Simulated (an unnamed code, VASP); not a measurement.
# Cross-check of Na6Sn2S7 (C2/c) between VASP and the unnamed code, part 3 of 3

Aim: how closely do two programs agree when they are given the same cell, functional and k mesh? Of the first pair: The structure shown is the start of the unnamed-code relaxation below; VASP solves that cell, so the two are compared at the walk's first step.

VASP 6.6.1 and the unnamed code.

So far. Step 3 (VASP: single point, PBEsol, start cell, pair 1): The run ends at a pressure of -0.22 GPa, with forces up to 0.10 eV/Å.

## (6) VASP: single point, PBEsol, relaxed cell, pair 2

Level of this step: PBEsol; plane waves and PAW (Na_pv, Sn_d, S) (VASP).

The same cell, functional, mesh and smearing now go to VASP, with its own data sets.

INCAR reads:

```
SYSTEM = Na6Sn2S7
PREC = Accurate
ENCUT = 500
EDIFF = 1E-06
NELM = 120
ISMEAR = -1
SIGMA = 0.01
LREAL = .FALSE.
ALGO = Normal
GGA = PS
NBANDS = 136
LORBIT = 11
LWAVE = .FALSE.
LCHARG = .FALSE.
ISIF = 2
LASPH = .TRUE.
GGA_COMPAT = .FALSE.
EFERMI = MIDGAP
KPAR = 4
```

POSCAR reads:

```
Na6Sn2S7
1.0
    4.6469187732     -5.3531156043      0.0096833070
    4.6469187732      5.3531156043      0.0096833070
   -3.9516082243      0.0000000000     14.6757324825
Na Sn S
12 4 14
Direct
    0.0404659966      0.7544563594      0.4257631154
    0.2455436406      0.9595340034      0.0742368846
    0.9595340034      0.2455436406      0.5742368846
    0.7544563594      0.0404659966      0.9257631154
    0.5038015670      0.0469686368      0.6367905920
    0.9530313632      0.4961984330      0.8632094080
    0.5705826844      0.4294173156      0.2500000000
    0.4294173156      0.5705826844      0.7500000000
    0.5000000000      0.5000000000      0.0000000000
    0.5000000000      0.5000000000      0.5000000000
    0.4961984330      0.9530313632      0.3632094080
    0.0469686368      0.5038015670      0.1367905920
    0.7521948186      0.9287996155      0.1365243445
    0.0712003845      0.2478051814      0.3634756555
    0.2478051814      0.0712003845      0.8634756555
    0.9287996155      0.7521948186      0.6365243445
    0.2302517766      0.6872472171      0.6024696737
    0.7697482234      0.3127527829      0.3975303263
    0.1386981216      0.2659981670      0.9833228015
    0.7340018330      0.8613018784      0.5166771985
    0.8613018784      0.7340018330      0.0166771985
    0.2659981670      0.1386981216      0.4833228015
    0.2457126994      0.5168515991      0.3196696459
    0.4831484009      0.7542873006      0.1803303541
    0.7542873006      0.4831484009      0.6803303541
    0.5168515991      0.2457126994      0.8196696459
    0.0474451771      0.9525548229      0.2500000000
    0.9525548229      0.0474451771      0.7500000000
    0.6872472171      0.2302517766      0.1024696737
    0.3127527829      0.7697482234      0.8975303263
```

KPOINTS reads:

```
Automatic mesh
0
Gamma
4 4 2
0 0 0
```

The projector-augmented-wave data sets are Na_pv, Sn_d and S (PBE family, release 64).

Started as:

```console
mpirun -np 4 vasp_std
```

The log of the run:

```text
[banner, memory and clock lines left out]
running    4 mpi-ranks, on    1 nodes
[...]
[... a notice as in an earlier step ...]

 [... a notice as in an earlier step ...]

 LDA part: xc-table for (Slater+PW92), standard interpolation
 POSCAR, INCAR and KPOINTS ok, starting setup
[...]
entering main loop
       N       E                     dE             d eps       ncg     rms          rms(c)
DAV:   1     0.264094402977E+04    0.26409E+04   -0.98522E+04  3816   0.179E+03
DAV:   2     0.376187853673E+03   -0.22648E+04   -0.21999E+04  3856   0.494E+02
DAV:   3    -0.849797897304E+02   -0.46117E+03   -0.44287E+03  4528   0.215E+02
DAV:   4    -0.126904704336E+03   -0.41925E+02   -0.41381E+02  4504   0.593E+01
[...]
DAV:  15    -0.122425807363E+03   -0.20878E-04   -0.18459E-05  3248   0.105E-02    0.145E-02
DAV:  16    -0.122425811746E+03   -0.43833E-05   -0.51157E-06  3360   0.676E-03    0.702E-03
DAV:  17    -0.122425812690E+03   -0.94334E-06   -0.24547E-06  3256   0.421E-03
   1 F= -.12242581E+03 E0= -.12242581E+03  d E =0.000000E+00
```

From OUTCAR (step 6):

```text
  Total       -0.2592890     -0.2844571     -0.1406509      0.0000000      0.0000000      0.0376711
  in kB       -0.5686559     -0.6238529     -0.3084665      0.0000000      0.0000000      0.0826178
  external PRESSURE =      -0.5003251 kB  Pullay stress =       0.0000000 kB

 POSITION                                       TOTAL-FORCE (eV/Angst)
 -----------------------------------------------------------------------------------
      2.01149      3.82207      6.25608        -0.005769     -0.002631     -0.003305
      5.30654      3.82207      1.10115         0.005769     -0.002631      0.003305
      3.33074     -3.82207      8.43902         0.005769      0.002631      0.003305
      0.03569     -3.82207     13.59395        -0.005769      0.002631     -0.003305
      0.04304     -2.44548      9.35070        -0.000503      0.001110      0.004671
      3.32339     -2.44548     12.68226         0.000503      0.001110     -0.004671
      3.65902     -0.75567      3.67862        -0.000000     -0.005569     -0.000000
      1.68321      0.75567     11.01648        -0.000000      0.005569     -0.000000
      4.64692      0.00000      0.00968        -0.000000     -0.000000     -0.000000
      2.67111      0.00000      7.34755        -0.000000     -0.000000     -0.000000
      5.29919      2.44548      5.34440         0.000503     -0.001110     -0.004671
      2.01884      2.44548      2.01284        -0.000503     -0.001110      0.004671
      7.27195      0.94539      2.01987        -0.011138      0.014793     -0.012635
      0.04608      0.94539      5.33736         0.011138      0.014793      0.012635
[...]
-----------------------------------------------------------------------------------
    total drift:                                0.000000     -0.000000      0.000000

  FREE ENERGIE OF THE ION-ELECTRON SYSTEM (eV)
  ---------------------------------------------------
  free  energy   TOTEN  =      -122.4258126895 eV

  energy  without entropy=     -122.4258126895  energy(sigma->0) =     -122.42581269

[... 1 part as in an earlier step ...]

[... 2 further parts left out ...]
[key lines of the parts left out:]
E-fermi :   2.5765
```

The run ends at a pressure of -0.05 GPa, with forces up to 0.023 eV/Å.

## (7) Side by side

What differs besides the data sets and the points named for the pairs above, as far as they apply: the data sets hold 248 valence electrons in the unnamed code (on its default PAW (the set named soft_2) files) and 224 in VASP; the cutoff is 420 eV in the unnamed code and 500 eV in VASP; the unnamed code's pressure holds a Pulay correction, VASP's none. Total energies have different zeros and are not compared.

Both answers:

```tsv
quantity	unnamed code	VASP	difference
pressure (GPa)	0.00	-0.05	+0.05
gap on the k mesh (eV)	2.056	2.071	-0.015
```

The largest component of a force difference here is 19 meV/Å. A gap on the mesh is an upper bound, since the band edges may lie between its points.

## (8) Results

| Item | Value |
| --- | --- |
| r.m.s. force difference (single point, PBEsol, start cell, pair 1) | 7.3 meV/Å |
| difference in gap on the k mesh (single point, PBEsol, relaxed cell, pair 2) | -0.015 eV |
| r.m.s. force difference (single point, PBEsol, relaxed cell, pair 2) | 7.5 meV/Å |

The r.m.s. force difference is 7.5 meV/Å (single point, PBEsol, relaxed cell, pair 2), within the 12 meV/Å picked in this series as the mark of a large difference. The data sets hold unlike numbers of valence electrons (248 in the unnamed code and 224 in VASP), so part of the differences may come from the potentials. Such differences can come from data sets, numerical settings and the points named under the comparisons, not from the functional's error against experiment.

[Lines on the potential files, build, host, timing and source positions are cut from VASP's logs without a mark.]

[Logs are printed without paths, hosts, clocks, repeated set-up lines and the standing remarks that a program may print on its own settings, such as how far it seeks lower states.]

[Hosts, paths, dates, database ids (printed as entryN), source tags and the programs' standing remarks are cut or masked in the printed files.]

[VASP runs that did not converge can be left out without a line of their own.]
